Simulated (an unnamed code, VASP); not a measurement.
## BeTe: VASP beside the unnamed code

Aim: how closely do two programs agree when they are given the same cell, functional and k mesh? The cell is taken from a series of runs on this material, whose earlier steps may have relaxed, scaled, displaced or heated it; both programs get it as it stands.

Main program and level: unnamed code; plane waves, with VASP 6.6.1 beside it; PBEsol with D3(BJ).

**1. The starting structure**

Symmetry: F-43m, No. 216, cubic system. The conventional cell has a = 5.663 Å, b = 5.663 Å, c = 5.663 Å, α = 90.00°, β = 90.00°, γ = 90.00°. Nearest to Be lie 4 Te at 2.45 Å. Te has 4 Be at 2.45 Å nearest. Farther neighbours and most contacts between anions are not listed.

**2. The unnamed code: relaxation of cell and atoms, PBEsol with D3(BJ)**

The unnamed code runs on its default PAW (the set named soft_2) files.

The relaxed volume is the usual yardstick between codes: in a stiff, nearly cubic crystal its relative difference is about their pressure difference at one cell divided by the bulk modulus.

The input, input.yaml:

```yaml
crystal:
  lattice:
    - [0.0, 2.8314587876, 2.8314587876]
    - [2.8314587876, 0.0, 2.8314587876]
    - [2.8314587876, 2.8314587876, 0.0]
  atoms:
    - { symbol: Be, position: [0.0, 0.0, 0.0] }
    - { symbol: Te, position: [0.75, 0.75, 0.75] }
kpoints:
  mp_grid: { grid: [8, 8, 8] }
hamiltonian:
  xc: pbesol
  dispersion: d3bj
scf:
  occupations: { method: gaussian, width: 0.02 }
output:
  forces: true
  stress: true
  eigenvalues: true
relax:
  adjacent_minimum: "off"
  f_tol: 0.005
  max_steps: 60
  cell: { stress_tol: 0.03 }
```

Command:

```
$ dft run input.yaml --threads 4 --pin off --max-ram 8192MiB --backend cpu --events-out ev --progress --plain --runs-dir out
```

Numbers of over 12 decimals in the logs are rounded to 6 here.

The log of the run:

```text
Engine: dft, aarch64-unknown-linux-gnu
Pseudopotentials: kind: paw
Pseudopotential: Be, paw, valence charge 2, recommended cutoff 420 eV (normal), Be.paw
Pseudopotential: Te, paw, valence charge 16, recommended cutoff 420 eV (normal), Te.paw
Functional definition: PBEsol
  exchange = pbesol_x
  correlation = pbesol_c
Crystal: 2 atoms, lattice volume = 45.401 Å³
Basis set: ecut = 420 eV, 893 PW (Γ), exchange–correlation on 54×54×54 points (8 copies of the dense FFT grid, shifted against one another)
Bands: 13, of which v1, the nominal top of the filled ones, is band 9 counted from 1 (8 counted from 0)
Symmetry: 24 space group operations
Space group: F-43m (ITA 216), of the structure as read, at distance tolerance 3.6e-5 Å
k-points: 29 of 512 (time reversal used)
Non-local potential: Be, projectors of the file, l = 0: 2, l = 1: 2, l = 2: 1
Non-local potential: Te, projectors of the file, l = 0: 2, l = 1: 2, l = 2: 2, l = 3: 2
PAW form: soft (Blöchl's): semilocal exchange-correlation on the pseudo side does not see the compensation charge
PAW frozen core: Be, regenerated for the run's functional, and the local potential with it (the file was generated under x = pbe(κ = 0.804, μ = 0.219515), c = pbe(β = 0.066725))
PAW frozen core: Te, regenerated for the run's functional, and the local potential with it (the file was generated under x = pbe(κ = 0.804, μ = 0.219515), c = pbe(β = 0.066725))
PAW one-centre angular grid: Be, 110 points (default); XC on 64 Gauss nodes
PAW one-centre angular grid: Te, 590 points (default); XC on 64 Gauss nodes
Initial density: superposition of atomic densities (neutral atoms: chi_scale 0, normalization atom), corrected by the library's trained network
Initial wavefunctions: pseudopotential atomic-orbital guess
Functional: x = pbesol(κ = 0.804, μ = 0.123457), c = pbesol(β = 0.046)
SCF iter   1: F=—  HF=-6993.154406 eV  |F-HF|=—  |Δ(HF+E_count)|=         —  Δρ=2.60e-3  dr2=4.19e-3  ethr=1.77e-3  ⟨swp⟩=7.3  Hψ=2476  notcnv=0
preconditioner: auto → none  [insulator: Δε(μ)=1.918 eV  Ē_g=10.199 eV  σ=0.020 eV  W_gap=1.00  n_scr=14 (ndim 8)  ℏωp=15.6 eV  f_vac=0.010  D(μ)=0.00/eV (n_scr^D=0)  ε∞_Penn≈3.3]
SCF iter   2: F=—  HF=-6993.152920 eV  |F-HF|=—  |Δ(HF+E_count)|=   1.49e-3  Δρ=8.05e-4  dr2=2.66e-4  ethr=2.33e-5  ⟨swp⟩=2.3  Hψ=770  notcnv=0
SCF iter   3: F=—  HF=-6993.152844 eV  |F-HF|=—  |Δ(HF+E_count)|=   7.61e-5  Δρ=3.08e-4  dr2=2.79e-5  ethr=1.48e-6  ⟨swp⟩=2.0  Hψ=638  notcnv=0
SCF iter   4: F=—  HF=-6993.152875 eV  |F-HF|=—  |Δ(HF+E_count)|=   3.12e-5  Δρ=1.07e-4  dr2=2.81e-6  ethr=1.55e-7  ⟨swp⟩=1.9  Hψ=417  notcnv=0
SCF iter   5: F=—  HF=-6993.152878 eV  |F-HF|=—  |Δ(HF+E_count)|=   2.59e-6  Δρ=1.17e-5  dr2=1.05e-7  ethr=1.56e-8  ⟨swp⟩=2.2  Hψ=523  notcnv=0
SCF iter   6: F=-6993.152878 eV  HF=-6993.152878 eV  |F-HF|=5.19e-9  |Δ(HF+E_count)|=   4.34e-8  Δρ=3.09e-6  dr2=6.50e-9  ethr=5.56e-10  ⟨swp⟩=5.8  Hψ=1644  notcnv=0
SCF 1 converged in 6 iterations: F = -6993.152878 eV  dr2 = 6.50e-9
  greatest PAW one-centre occupation: 0.998 electrons in one spin orbital (limit 2), on the Te atom at site 1 (counted from 0), in its partial waves of l = 2
relax step   1: F+E_penalty+E_count = -6993.15287752 eV  Δ(F+E_penalty+E_count) = +0.000e0 eV  max|allowed force component| = 1.394e-16 eV/Å  Δτ_max = 0.0000 Å  P = -3.854 GPa  Ω = 45.401 Å³  (6 SCF iters, dr2 threshold 1.00e-7 eV, accepted)
[...]
relax step   2: F+E_penalty+E_count = -6993.18432825 eV  Δ(F+E_penalty+E_count) = -3.145e-2 eV  max|allowed force component| = 2.371e-17 eV/Å  Δτ_max = 0.0000 Å  P = +1.962 GPa  Ω = 41.224 Å³  energy of the carried Pulay correction = +6.337e-4 eV  (5 SCF iters, dr2 threshold 2.00e-7 eV, accepted)
[...]
relax step   3: F+E_penalty+E_count = -6993.19118311 eV  Δ(F+E_penalty+E_count) = -6.855e-3 eV  max|allowed force component| = 5.782e-18 eV/Å  Δτ_max = 0.0000 Å  P = -0.192 GPa  Ω = 42.544 Å³  energy of the carried Pulay correction = +4.269e-4 eV  (5 SCF iters, dr2 threshold 2.00e-7 eV, accepted)
[...]
relax step   4: F+E_penalty+E_count = -6993.19127743 eV  Δ(F+E_penalty+E_count) = -9.432e-5 eV  max|allowed force component| = 5.031e-17 eV/Å  Δτ_max = 0.0000 Å  P = -0.008 GPa  Ω = 42.423 Å³  energy of the carried Pulay correction = +4.456e-4 eV  (4 SCF iters, dr2 threshold 9.22e-8 eV, accepted)
[...]
relax step   5: F+E_penalty+E_count = -6993.19086957 eV  Δ(F+E_penalty+E_count) = +4.079e-4 eV  max|allowed force component| = 5.089e-17 eV/Å  Δτ_max = 0.0000 Å  P = -0.012 GPa  Ω = 42.423 Å³  stress off target by 1.25e-2 GPa  SCF on the basis re-selected at this cell (its energy is not comparable with the rows above)  (5 SCF iters)
basis re-selected at this cell: Δ(F+E_penalty+E_count) = +4.079e-4 eV, ΔP = -0.005 GPa vs the last step (what re-selecting the basis moved, of the pressure what is left beyond the Pulay correction that the steps carried, after the strain that the cell walked since its last selection, with what the two solves' SCF thresholds leave and, on support functions, any second-order correction that the steps lacked; it is no m [...]
SCF converged after 5 iterations
Free energy (F): -6993.190870 eV
Harris-Foulkes:  -6993.190870 eV  (|F-HF|=2.73e-12)
Internal energy: -6993.190870 eV  (E = F + TS)
E sigma→0 (E₀):  -6993.190870 eV
Fermi energy:    8.889843 eV
--- Per-component energies (eV) ---
  E_band       = -259.306839
  E_kinetic    = 201.527922
  E_local      = -1328.079440  (includes V_loc(G=0)·N_el)
  E_nonlocal   = -302.560397
  E_hartree    = 839.022409
  E_xc         = -142.984103
  E_vxc        = -125.087519  (∫ρ·V_xc dr)
  E_paw        = -4642.873042  (= ΣΔE_a)
  E_vpaw       = -383.151967  (= ΣTr[D̂ρ^β])
  E_aug_tail   = -0.000208  (compensation charges beyond the density's cutoff)
  E_ewald      = -1616.991282
  E_disp       = -0.637076  (pairwise vdW)
  E_core_change = 0.384347  (= ΣΔE_core)
  E_smearing   = -0.000000  (= −TS)
  E_closure    = 0.000000  (closes the sum)
  Σ components = -6993.190870   (vs F -6993.190870, Δ=0.00e0)
--- Forces (eV/Å), atoms counted from 1 ---
  atom   1  Be     0.00000000     0.00000000     0.00000000
  atom   2  Te     0.00000000     0.00000000     0.00000000
  max |Σ_I F_I| component: 1.67e-16 eV/Å
--- Stress (GPa, compression-positive) ---
       -0.012484       0.000000      -0.000000
        0.000000      -0.012484      -0.000000
       -0.000000       0.000000      -0.012484
  P = ⅓ Tr σ = -0.0125 GPa (-0.125 kbar)
--- Band table (eV; the first three rows and the last of 29) ---
  k-point 0: bands = [... 5 lower, -4.6656, 8.0185, 8.0185, 8.0185, 11.5940, 11.5940, 11.5940, 12.1241]
  k-point 1: bands = [... 5 lower, -4.5068, 6.6250, 7.7604, 7.7604, 11.6108, 11.9647, 11.9647, 13.3892]
  k-point 2: bands = [... 5 lower, -4.0655, 4.5012, 7.2876, 7.2876, 11.4168, 12.5156, 12.5156, 15.2535]
  k-point 28: bands = [... 5 lower, -2.6084, 3.2204, 4.0174, 4.5348, 13.2407, 13.5003, 13.6606, 14.4286]
--- Relaxed structure (4 steps of the walk, 4 accepted, 1 SCFs on fresh bases) ---
  F+E_penalty+E_count = -6993.19086957 eV   max|allowed force component| = 5.089e-17 eV/Å   (the final SCF, on the basis selected at the relaxed cell)
  cell:  # Å, volume = 42.4231 Å³
    - [0, 2.768158, 2.768158]
    - [2.768158, 0, 2.768158]
    - [2.768158, 2.768158, 0]
  atoms:
    - { symbol: Be, position: [0, 0, 0] }
    - { symbol: Te, position: [0.75, 0.75, 0.75] }
```

Run time: 5.5 s. Hardware: 4 threads of Arm Neoverse N1, shared host; peak memory 0.33 GiB.

**3. VASP: relaxation of cell and atoms, PBEsol with D3(BJ)**

The same cell, functional, mesh and smearing now go to VASP, with its own data sets.

Lines of VASP's logs that name or quote its potential files are left out.

The input, INCAR:

```
  PREC = Accurate
  ENCUT = 600
  EDIFF = 1E-6
  ISMEAR = 0
  SIGMA = 0.02
  LREAL = False
  LASPH = True
  NELM = 80
  ALGO = Normal
  ISIF = 3
  LWAVE = False
  LCHARG = False
  GGA = PS
  IVDW = 12
  IBRION = 2
  NSW = 80
  EDIFFG = -0.005
```

The input, POSCAR:

```
BeTe
1.0
    0.0000000000      2.8314587876      2.8314587876
    2.8314587876      0.0000000000      2.8314587876
    2.8314587876      2.8314587876      0.0000000000
Be Te
1 1
Direct
    0.0000000000      0.0000000000      0.0000000000
    0.7500000000      0.7500000000      0.7500000000
```

The input, KPOINTS:

```
Automatic mesh
0
Gamma
  8 8 8
```

PAW data sets: Be and Te (PBE family, release 64).

Command:

```
$ mpirun -np 1 vasp_std > vasp.out
```

The log of the run:

```text
[banner, memory and clock lines left out]
POSCAR found type information on POSCAR BeTe
 POSCAR found :  2 types and       2 ions
|                                                                             |
|                                                                             |
|     You enforced a specific xc type in the INCAR file but a different       |
|     [... a line on the potential file left out ...]
|     I HOPE YOU KNOW WHAT YOU ARE DOING!                                     |
|                                                                             |

 LDA part: xc-table for (Slater+PW92), standard interpolation
 POSCAR, INCAR and KPOINTS ok, starting setup
 FFT: planning ... GRIDC
 FFT: planning ... GRID_SOFT
 FFT: planning ... GRID
 WAVECAR not read
 entering main loop
N       E                     dE             d eps       ncg     rms          rms(c)
DAV:   1     0.213669534097E+02    0.21367E+02   -0.36141E+03   464   0.899E+02
DAV:   2    -0.750500493177E+01   -0.28872E+02   -0.27950E+02   616   0.102E+02
DAV:   3    -0.832728288008E+01   -0.82228E+00   -0.82228E+00   600   0.233E+01
DAV:   4    -0.833417910189E+01   -0.68962E-02   -0.68962E-02   696   0.206E+00
DAV:   5    -0.833419062221E+01   -0.11520E-04   -0.11520E-04   624   0.876E-02    0.385E+00
DAV:   6    -0.824350796128E+01    0.90683E-01   -0.96582E-02   544   0.152E+00    0.232E+00
DAV:   7    -0.820993214958E+01    0.33576E-01   -0.10297E-01   592   0.167E+00    0.371E-01
DAV:   8    -0.821000102280E+01   -0.68873E-04   -0.38893E-03   512   0.432E-01    0.763E-02
DAV:   9    -0.821009860000E+01   -0.97577E-04   -0.15278E-04   632   0.101E-01    0.163E-02
DAV:  10    -0.821010799938E+01   -0.93994E-05   -0.18233E-05   552   0.246E-02    0.117E-02
DAV:  11    -0.821011025507E+01   -0.22557E-05   -0.15674E-06   584   0.967E-03    0.270E-03
DAV:  12    -0.821011063103E+01   -0.37595E-06   -0.67463E-07   464   0.617E-03
   1 F= -.88052898E+01 E0= -.88052898E+01  d E =-.880529E+01
       N       E                     dE             d eps       ncg     rms          rms(c)
DAV:   1    -0.831285446323E+01   -0.10274E+00   -0.24240E+00   520   0.835E+00    0.185E+00
DAV:   2    -0.821996584842E+01    0.92889E-01   -0.19680E-01   472   0.254E+00    0.860E-01
DAV:   3    -0.819726058943E+01    0.22705E-01   -0.96591E-02   552   0.157E+00    0.477E-01
DAV:   4    -0.819646839202E+01    0.79220E-03   -0.21667E-03   512   0.356E-01    0.356E-01
DAV:   5    -0.819586621526E+01    0.60218E-03   -0.13468E-03   584   0.204E-01    0.568E-02
DAV:   6    -0.819585949034E+01    0.67249E-05   -0.37741E-05   488   0.421E-02    0.335E-02
DAV:   7    -0.819585987397E+01   -0.38364E-06   -0.43243E-06   616   0.145E-02
   2 F= -.88375963E+01 E0= -.88375963E+01  d E =-.323066E-01
       N       E                     dE             d eps       ncg     rms          rms(c)
DAV:   1    -0.820709022184E+01   -0.11231E-01   -0.55213E-02   520   0.124E+00    0.264E-01
DAV:   2    -0.820496748571E+01    0.21227E-02   -0.46198E-03   472   0.397E-01    0.125E-01
DAV:   3    -0.820444292199E+01    0.52456E-03   -0.22186E-03   544   0.238E-01    0.641E-02
DAV:   4    -0.820442275397E+01    0.20168E-04   -0.47523E-05   504   0.538E-02    0.518E-02
DAV:   5    -0.820440763962E+01    0.15114E-04   -0.29553E-05   584   0.303E-02    0.845E-03
DAV:   6    -0.820440777190E+01   -0.13228E-06   -0.14180E-06   416   0.730E-03
   3 F= -.88387862E+01 E0= -.88387862E+01  d E =-.334964E-01
[... lines that VASP prints between these steps are left out, but for these:]
 reached required accuracy - stopping structural energy minimisation
```

OUTCAR, selected parts (step 3):

```text
 ion  position               nearest neighbor table
   1  0.000  0.000  0.000-   2 2.45   2 2.45   2 2.45   2 2.45
   2  0.750  0.750  0.750-   1 2.45   1 2.45   1 2.45   1 2.45

----------------------------------------------------------------------------------------

  volume of cell :      45.4005

  direct lattice vectors                    reciprocal lattice vectors
     0.000000000  2.831458788  2.831458788    -0.176587419  0.176587419  0.176587419
     2.831458788  0.000000000  2.831458788     0.176587419 -0.176587419  0.176587419
     2.831458788  2.831458788  0.000000000     0.176587419  0.176587419 -0.176587419

 Following reciprocal coordinates:
            Coordinates               Weight
  0.000000  0.000000  0.000000      1.000000
  0.125000  0.000000  0.000000      8.000000
  0.250000  0.000000  0.000000      8.000000
  0.375000  0.000000  0.000000      8.000000
  0.500000  0.000000  0.000000      4.000000
  0.125000  0.125000  0.000000      6.000000
  0.250000  0.125000  0.000000     24.000000
  0.375000  0.125000  0.000000     24.000000
  0.500000  0.125000  0.000000     24.000000
 -0.375000  0.125000  0.000000     24.000000
 -0.250000  0.125000  0.000000     24.000000
 -0.125000  0.125000  0.000000     12.000000
  0.250000  0.250000  0.000000      6.000000
  0.375000  0.250000  0.000000     24.000000
  0.500000  0.250000  0.000000     24.000000
 -0.375000  0.250000  0.000000     24.000000
 -0.250000  0.250000  0.000000     12.000000
  0.375000  0.375000  0.000000      6.000000
  0.500000  0.375000  0.000000     24.000000
[...]
3       4.8164      2.00000
      4       4.8164      2.00000
      5       8.9239      0.00000
      6      10.0182      0.00000
      7      10.0182      0.00000
      8      12.7577      0.00000

 k-point     4 :       0.3750    0.0000    0.0000
  band No.  band energies     occupation
      1      -5.9415      2.00000
      2       0.3467      2.00000
      3       4.4580      2.00000
      4       4.4580      2.00000
      5       8.7655      0.00000
      6      10.1245      0.00000
      7      10.1245      0.00000
      8      13.2802      0.00000

 k-point     5 :       0.5000    0.0000    0.0000
  band No.  band energies     occupation
      1      -5.6377      2.00000
      2      -0.3410      2.00000
      3       4.3301      2.00000
      4       4.3301      2.00000
      5       8.7094      0.00000
      6      10.0785      0.00000
      7      10.0785      0.00000
      8      13.1903      0.00000

 k-point     6 :       0.1250    0.1250    0.0000
  band No.  band energies     occupation
      1      -6.8982      2.00000
      2       4.4159      2.00000
      3       4.8219      2.00000
      4       4.8219      2.00000
      5       8.6883      0.00000
      6      10.1346      0.00000
      7      10.1346      0.00000
      8      10.6362      0.00000

 [... further k-points ...]

------------------------ aborting loop because EDIFF is reached ----------------------------------------

 Edisp (eV)   -0.63438

 E8    (eV) :    -0.4106

  FORCE on cell =-STRESS in cart. coord.  units (eV):
  Direction    XX          YY          ZZ          XY          YZ          ZX
  --------------------------------------------------------------------------------------
  augment   -26.21899   -26.21899   -26.21899    -0.00000    -0.00000    -0.00000
  -------------------------------------------------------------------------------------
  Total       0.00541     0.00541     0.00541    -0.00000    -0.00000     0.00000
  in kB       0.20344     0.20344     0.20344    -0.00000    -0.00000     0.00000
  external pressure =        0.20 kB  Pullay stress =        0.00 kB

 VOLUME and BASIS-vectors are now :
 -----------------------------------------------------------------------------
  energy-cutoff  :      600.00
  volume of cell :       42.59
      direct lattice vectors                 reciprocal lattice vectors
     0.000000000  2.771820350  2.771820350    -0.180386871  0.180386871  0.180386871
     2.771820350  0.000000000  2.771820350     0.180386871 -0.180386871  0.180386871
     2.771820350  2.771820350 -0.000000000     0.180386871  0.180386871 -0.180386871

 POSITION                                       TOTAL-FORCE (eV/Angst)
 -----------------------------------------------------------------------------------
      0.00000      0.00000      0.00000        -0.000000     -0.000000      0.000000
      4.15773      4.15773      4.15773         0.000000      0.000000     -0.000000
 -----------------------------------------------------------------------------------
    total drift:                               -0.000000     -0.000000     -0.000000

  FREE ENERGIE OF THE ION-ELECTRON SYSTEM (eV)
  ---------------------------------------------------
  free  energy   TOTEN  =        -8.8387861829 eV

  energy  without entropy=       -8.8387861829  energy(sigma->0) =       -8.83878618

 reached required accuracy - stopping structural energy minimisation

[... 18 further parts left out ...]
```

**4. Side by side**

Known differences besides the potentials themselves: the data sets hold 18 valence electrons in the unnamed code (on its default PAW (the set named soft_2) files) and 8 in VASP; the cutoff is 420 eV in the unnamed code and 600 eV in VASP; the unnamed code makes its cores anew for this functional, VASP keeps those of its PBE data sets; the unnamed code adds a Pulay correction to the stress that steers its cell, VASP none. Total energies have different zeros and are not compared.

Both answers:

```csv
quantity,unnamed code,VASP,difference
volume (Å³),42.42,42.59,-0.40 %
"edge a after relaxation, in the typed setting (Å)",3.915,3.920,-0.13 %
```

**5. What came out**

```
difference in volume (relaxation of cell and atoms, PBEsol with D3(BJ)) : -0.40 %
```

The difference in volume is -0.40 % (relaxation of cell and atoms, PBEsol with D3(BJ)), within the 1.2 % picked in this series as the mark of a large difference, as far as the stopping tolerances let one tell. The data sets hold unlike numbers of valence electrons (18 in the unnamed code and 8 in VASP), so part of the differences may come from the potentials. Such differences can come from data sets, numerical settings and the points named under the comparisons, not from the functional's error against experiment.

[Lines on the potential files, build, host, timing and source positions are cut from VASP's logs without a mark.]

[Logs are printed without paths, hosts, clocks, repeated set-up lines and the standing remarks that a program may print on its own settings, such as how far it seeks lower states.]

[Hosts, paths, dates, database ids (printed as entryN), source tags and the programs' standing remarks are cut or masked in the printed files.]

[VASP runs that did not converge can be left out without a line of their own.]
